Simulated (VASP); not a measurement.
# Si3BC8N16 (a cell with a defect) in VASP: single point with PBE

Aim: the single point of Si3BC8N16 (a cell with a defect) with PBE.

All numbers are computed with VASP 6.6.1; they aren't measurements. Logs are shortened: lines on timing, memory, paths and dates and some standing lists are left out, and cuts for length are marked.

## (1) Starting point

The cell holds a defect, 28 atoms: a = 8.752 Å, b = 8.752 Å, c = 8.752 Å, α = 60.00°, β = 60.00°, γ = 60.00°.

## (2) Single point, PBE

File INCAR:

```
SYSTEM = Si3BC8N16
ALGO = Fast
EDIFF = 1E-6
ENCUT = 520
GGA = PE
ISIF = 2
ISMEAR = -1
LASPH = .TRUE.
LCHARG = .FALSE.
LREAL = Auto
LWAVE = .FALSE.
NBANDS = 84
NELECT = 128.0
NELM = 100
PREC = Accurate
SIGMA = 0.01
```

File KPOINTS:

```
k-points
0
G
  3 3 3
  0 0 0
```

File POSCAR:

```
Si3BC8N16
1.0
    0.0000000000      6.1885000000      6.1885000000
    6.1885000000      0.0000000000      6.1885000000
    6.1885000000      6.1885000000      0.0000000000
B Si C N
1 3 8 16
Direct
    0.0000000000      0.0000000000      0.0000000000
    0.5000000000      0.5000000000      0.5000000000
    0.2500000000      0.2500000000      0.2500000000
    0.7500000000      0.7500000000      0.7500000000
    0.3749989536      0.3749989536      0.3749989536
    0.8797127765      0.8797127765      0.8797127765
    0.8750031392      0.3749989536      0.3749989536
    0.3608616705      0.8797127765      0.8797127765
    0.3749989536      0.3749989536      0.8750031392
    0.8797127765      0.8797127765      0.3608616705
    0.3749989536      0.8750031392      0.3749989536
    0.8797127765      0.3608616705      0.8797127765
    0.4283554782      0.4283554782      0.4283554782
    0.9338280664      0.9338280664      0.9338280664
    0.0350713627      0.3216428791      0.3216428791
    0.5269083603      0.8243638799      0.8243638799
    0.4283554782      0.4283554782      0.7149335653
    0.9338280664      0.9338280664      0.1985158009
    0.3216428791      0.0350713627      0.3216428791
    0.8243638799      0.5269083603      0.8243638799
    0.7149335653      0.4283554782      0.4283554782
    0.1985158009      0.9338280664      0.9338280664
    0.3216428791      0.3216428791      0.3216428791
    0.8243638799      0.8243638799      0.8243638799
    0.4283554782      0.7149335653      0.4283554782
    0.9338280664      0.1985158009      0.9338280664
    0.3216428791      0.3216428791      0.0350713627
    0.8243638799      0.8243638799      0.5269083603
```

Potentials or basis: VASP PAW PBE potentials, release 64 (B, Si, C, N).

On the command line:

```bash
$ cat potpaw_PBE.64/B/POTCAR potpaw_PBE.64/Si/POTCAR potpaw_PBE.64/C/POTCAR potpaw_PBE.64/N/POTCAR > POTCAR
$ mpirun -np 1 vasp_std > vasp.out
```

OUTCAR:

```text
SYSTEM = Si3BC8N16
   EDIFF = 1E-6
   ENCUT = 520
   GGA = PE
   ISIF = 2
   ISMEAR = -1
   LASPH = .TRUE.
   LREAL = Auto
   NELECT = 128.0
   NELM = 100
   PREC = Accurate

 ion  position               nearest neighbor table
   1  0.000  0.000  0.000-  14 1.42  18 1.42  22 1.42  26 1.42
   2  0.500  0.500  0.500-  17 1.54  21 1.54  25 1.54  13 1.54
   3  0.250  0.250  0.250-  23 1.54  19 1.54  15 1.54  27 1.54
   4  0.750  0.750  0.750-  24 1.59  20 1.59  16 1.59  28 1.59
   5  0.375  0.375  0.375-  23 1.14  13 1.14
   6  0.880  0.880  0.880-  14 1.16  24 1.19
   7  0.875  0.375  0.375-  15 1.14  21 1.14
   8  0.361  0.880  0.880-  22 1.16  16 1.19
   9  0.375  0.375  0.875-  27 1.14  17 1.14
  10  0.880  0.880  0.361-  18 1.16  28 1.19
[... 16 lines left out ...]
  27  0.322  0.322  0.035-   9 1.14   3 1.54
  28  0.824  0.824  0.527-  10 1.19   4 1.59

  LATTYP: Found a face centered cubic cell.
 ALAT       =    12.3770000000

  Lattice vectors:

 A1 = (   0.0000000000,   6.1885000000,   6.1885000000)
 A2 = (   6.1885000000,   0.0000000000,   6.1885000000)
 A3 = (   6.1885000000,   6.1885000000,   0.0000000000)

Analysis of symmetry for initial positions (statically):
=====================================================================
 Subroutine PRICEL returns:
 Original cell was already a primitive cell.

 Routine SETGRP: Setting up the symmetry group for a
 face centered cubic supercell.

 Subroutine GETGRP returns: Found 24 space group operations
 (whereof 24 operations were pure point group operations)
 out of a pool of 48 trial point group operations.

The static configuration has the point symmetry T_d .

Analysis of symmetry for dynamics (positions and initial velocities):
=====================================================================
 Subroutine PRICEL returns:
 Original cell was already a primitive cell.

 Routine SETGRP: Setting up the symmetry group for a
 face centered cubic supercell.

 Subroutine GETGRP returns: Found 24 space group operations
 (whereof 24 operations were pure point group operations)
 out of a pool of 48 trial point group operations.

The dynamic configuration has the point symmetry T_d .

 Subroutine INISYM returns: Found 24 space group operations
 (whereof 24 operations are pure point group operations),
 and found     1 'primitive' translations

----------------------------------------------------------------------------------------

                                     Primitive cell

  volume of cell :     474.0086

  direct lattice vectors                    reciprocal lattice vectors
     0.000000000  6.188500000  6.188500000    -0.080795023  0.080795023  0.080795023
     6.188500000  0.000000000  6.188500000     0.080795023 -0.080795023  0.080795023
     6.188500000  6.188500000  0.000000000     0.080795023  0.080795023 -0.080795023

  length of vectors
     8.751860631  8.751860631  8.751860631     0.139941085  0.139941085  0.139941085

  position of ions in fractional coordinates (direct lattice)
     0.000000000  0.000000000  0.000000000
     0.500000000  0.500000000  0.500000000
     0.250000000  0.250000000  0.250000000
     0.750000000  0.750000000  0.750000000
     0.374998954  0.374998954  0.374998954
     0.879712776  0.879712776  0.879712776
[... 20 lines left out ...]
     0.321642879  0.321642879  0.035071363
     0.824363880  0.824363880  0.526908360

  ion indices of the primitive-cell ions
   primitive index   ion index
                 1           1
                 2           2
                 3           3
                 4           4
                 5           5
                 6           6
[... 20 lines left out ...]
                27          27
                28          28

----------------------------------------------------------------------------------------

 KPOINTS: k-points

Automatic generation of k-mesh.
 Grid dimensions read from file:
 generate k-points for:    3    3    3

 Generating k-lattice:

  Cartesian coordinates                     Fractional coordinates (reciprocal lattice)
    -0.026931674  0.026931674  0.026931674     0.333333333  0.000000000  0.000000000
     0.026931674 -0.026931674  0.026931674     0.000000000  0.333333333  0.000000000
     0.026931674  0.026931674 -0.026931674     0.000000000  0.000000000  0.333333333

  Length of vectors
     0.046647028  0.046647028  0.046647028

  Shift w.r.t. Gamma in fractional coordinates (k-lattice)
     0.000000000  0.000000000  0.000000000

 Subroutine IBZKPT returns following result:
 ===========================================

 Found      4 irreducible k-points:

 Following reciprocal coordinates:
            Coordinates               Weight
  0.000000  0.000000  0.000000      1.000000
  0.333333  0.000000  0.000000      8.000000
  0.333333  0.333333  0.000000      6.000000
 -0.333333  0.333333  0.000000     12.000000
   k-points           NKPTS =      4   k-points in BZ     NKDIM =      4   number of bands    NBANDS=     84
   number of dos      NEDOS =    301   number of ions     NIONS =     28
   total plane-waves  NPLWV = 343000
   dimension x,y,z NGX =    70 NGY =   70 NGZ =   70
   dimension x,y,z NGXF=   140 NGYF=  140 NGZF=  140
   ions per type =               1   3   8  16
   NGX,Y,Z   is equivalent  to a cutoff of  13.30, 13.30, 13.30 a.u.
   NGXF,Y,Z  is equivalent  to a cutoff of  26.59, 26.59, 26.59 a.u.
 SYSTEM =  Si3BC8N16
   PREC   = accura    normal or accurate (medium, high low for compatibility)
   ISTART =      0    job   : 0-new  1-cont  2-samecut
   ICHARG =      2    charge: 1-file 2-atom 10-const
   ISPIN  =      1    spin polarized calculation?
   LNONCOLLINEAR =      F non collinear calculations
   LSORBIT =      F    spin-orbit coupling
   LASPH  =      T    aspherical Exc in radial PAW
   ENCUT  =  520.0 eV  38.22 Ry    6.18 a.u.  16.27 16.27 16.27*2*pi/ulx,y,z
   NELM   =    100;   NELMIN=  2; NELMDL= -5     # of ELM steps
   EDIFF  = 0.1E-05   stopping-criterion for ELM
   LREAL  =      T    real-space projection
   EDIFFG = 0.1E-04   stopping-criterion for IOM
   NSW    =      0    number of steps for IOM
   IBRION =     -1    ionic relax: 0-MD 1-quasi-New 2-CG
   NFREE  =      0    steps in history (QN), initial steepest desc. (CG)
   ISIF   =      2    stress and relaxation
   ISYM   =      2    0-nonsym 1-usesym 2-fastsym
   POTIM  = 0.5000    time-step for ionic-motion
   TEBEG  =    0.0;   TEEND  =   0.0 temperature during run
   PSTRESS=    0.0 pullay stress
   NELECT =     128.0000    total number of electrons
   NUPDOWN=      -1.0000    fix difference up-down
   EMIN   =  10.00;   EMAX   =-10.00  energy-range for DOS
   EFERMI =   0.00;   METHOD = LEGACY
   ISMEAR =    -1;   SIGMA  =   0.01  broadening in eV -4-tet -1-fermi 0-gaus
   EFERMI_NEDOS =   21; number of points for ismear=-14 and -15
   IALGO  =     68    algorithm
   IMIX   =      4    mixing-type and parameters
     AMIX     =   0.40;   BMIX     =  1.00
     AMIX_MAG =   1.60;   BMIX_MAG =  1.00
  volume/ion in A,a.u.               =      16.93       114.24
  Fermi-wavevector in a.u.,A,eV,Ry     =   1.058155  1.999624 15.234344  1.119693
  Thomas-Fermi vector in A             =   2.193454
   LORBIT       =      0    0 simple, 1 ext, 2 COOP (PROOUT), +10 PAW based schemes
   GGA     = PE    functional components
   LHFCALC =     F    Hartree Fock is set to
   AEXX    =    0.0000 exact exchange contribution
   IVDW    =     0    specifies the selected vdW correction
   LEPSILON=     F    determine dielectric tensor
   LRPA    =     F    only Hartree local field effects (RPA)
 non-spin polarized calculation
 RMM-DIIS sequential band-by-band and
  energy-cutoff  :      520.00
  volume of cell :      474.01
 maximum number of plane-waves:     12776
 NGX is ok and might be reduce to    70
   NGX = 33   NGY = 33   NGZ = 33

 number of electron     127.9999994 magnetization

 Free energy of the ion-electron system (eV)
  ---------------------------------------------------
  ext. energy  EPLUGINS =         0.00000000
  ---------------------------------------------------
  free energy    TOTEN  =      -225.54940970 eV

  energy without entropy =     -225.54940970  energy(sigma->0) =     -225.54940970

 E-fermi :   0.6529     XC(G=0):  -7.0923

 val. band max:        0.3657980445   @ k =   0.0000   0.0000   0.0000
 cond. band min:       3.4217856696   @ k =   0.0000   0.0000   0.0000
 fundamental gap:      3.0559876251
 Fermi energy:         0.6528702427

 k-point     1 :       0.0000    0.0000    0.0000
  band No.  band energies     occupation
      1     -20.5929      2.00000
      2     -20.0091      2.00000
      3     -20.0091      2.00000
      4     -20.0091      2.00000
      5     -19.2189      2.00000
      6     -18.9570      2.00000
[... 68 lines left out ...]
     75       5.9206      0.00000
     76       6.0569      0.00000

 k-point     2 :       0.3333    0.0000    0.0000
  band No.  band energies     occupation
      1     -20.5284      2.00000
      2     -20.1722      2.00000
      3     -20.0092      2.00000
      4     -20.0092      2.00000
      5     -18.9892      2.00000
      6     -18.9053      2.00000
[... 68 lines left out ...]
     75       6.0787      0.00000
     76       6.1223      0.00000

 k-point     3 :       0.3333    0.3333    0.0000
  band No.  band energies     occupation
      1     -20.4952      2.00000
      2     -20.2314      2.00000
      3     -20.0093      2.00000
      4     -20.0093      2.00000
      5     -18.8968      2.00000
      6     -18.8825      2.00000
[... 68 lines left out ...]
     75       5.7526      0.00000
     76       5.7711      0.00000

 k-point     4 :      -0.3333    0.3333    0.0000
  band No.  band energies     occupation
      1     -20.4400      2.00000
      2     -20.3106      2.00000
      3     -20.0093      2.00000
      4     -20.0093      2.00000
      5     -18.8540      2.00000
      6     -18.7649      2.00000
[... 68 lines left out ...]
     75       5.7088      0.00000
     76       5.8478      0.00000
 [bands above 76 left out]

------------------------ aborting loop because EDIFF is reached ----------------------------------------

  FORCE on cell =-STRESS in cart. coord.  units (eV):
  Direction    XX          YY          ZZ          XY          YZ          ZX
  --------------------------------------------------------------------------------------
  -------------------------------------------------------------------------------------
  Total       90.3385775     90.3385775     90.3385775     -0.0000000     -0.0000000     -0.0000000
  in kB      305.3498063    305.3498063    305.3498063     -0.0000000     -0.0000000     -0.0000000
  external PRESSURE =     305.3498063 kB  Pullay stress =       0.0000000 kB

 VOLUME and BASIS-vectors are now :
 -----------------------------------------------------------------------------
  energy-cutoff  :      520.00
  volume of cell :      474.01
      direct lattice vectors                 reciprocal lattice vectors
     0.000000000  6.188500000  6.188500000    -0.080795023  0.080795023  0.080795023
     6.188500000  0.000000000  6.188500000     0.080795023 -0.080795023  0.080795023
     6.188500000  6.188500000  0.000000000     0.080795023  0.080795023 -0.080795023

 POSITION                                       TOTAL-FORCE (eV/Angst)
 -----------------------------------------------------------------------------------
      0.00000      0.00000      0.00000         0.000000      0.000000      0.000000
      6.18850      6.18850      6.18850         0.000000      0.000000      0.000000
      3.09425      3.09425      3.09425         0.000000      0.000000      0.000000
      9.28275      9.28275      9.28275         0.000000      0.000000      0.000000
      4.64136      4.64136      4.64136         0.002810      0.002810      0.002810
     10.88821     10.88821     10.88821        -0.067080     -0.067080     -0.067080
[... 20 lines left out ...]
      2.20753      2.20753      3.98097         0.217176      0.217176     -0.217176
      8.36235      8.36235     10.20315         0.105612      0.105612     -0.105612
 -----------------------------------------------------------------------------------
    total drift:                                0.000000      0.000000      0.000000

  FREE ENERGIE OF THE ION-ELECTRON SYSTEM (eV)
  ---------------------------------------------------
  free  energy   TOTEN  =      -225.5494096964 eV

  energy  without entropy=     -225.5494096964  energy(sigma->0) =     -225.54940970
```

Run time: 4.5 min. Hardware: 1 thread of Intel Xeon 6975P-C (Granite Rapids), shared host; peak memory 0.76 GiB.

What came out:

```
Free energy            : -225.5494 eV
Largest force          : 0.380 eV/Å
Band gap on the k mesh : 3.06 eV, direct
```

Forces in eV/Å, atoms in the order of the input:
```
B    0.000  0.000  0.000
Si   0.000  0.000  0.000
Si   0.000  0.000  0.000
Si   0.000  0.000  0.000
C    0.003  0.003  0.003
C   -0.067 -0.067 -0.067
C    0.003 -0.003 -0.003
C   -0.067  0.067  0.067
C   -0.003 -0.003  0.003
C    0.067  0.067 -0.067
C   -0.003  0.003 -0.003
C    0.067 -0.067  0.067
N    0.219  0.219  0.219
N    0.170  0.170  0.170
N   -0.217  0.217  0.217
N   -0.106  0.106  0.106
N   -0.219 -0.219  0.219
N   -0.170 -0.170  0.170
N    0.217 -0.217  0.217
N    0.106 -0.106  0.106
N    0.219 -0.219 -0.219
N    0.170 -0.170 -0.170
N   -0.217 -0.217 -0.217
N   -0.106 -0.106 -0.106
N   -0.219  0.219 -0.219
N   -0.170  0.170 -0.170
N    0.217  0.217 -0.217
N    0.106  0.106 -0.106
```

Caveat: the cell carries a net charge on a neutralising background, which shifts energy and pressure; the cell is charged against a uniform background, so pressure and absolute levels hang on convention; the pressure on the cell as given is tens of GPa; the standard files for N, O and F lose accuracy on very short bonds.
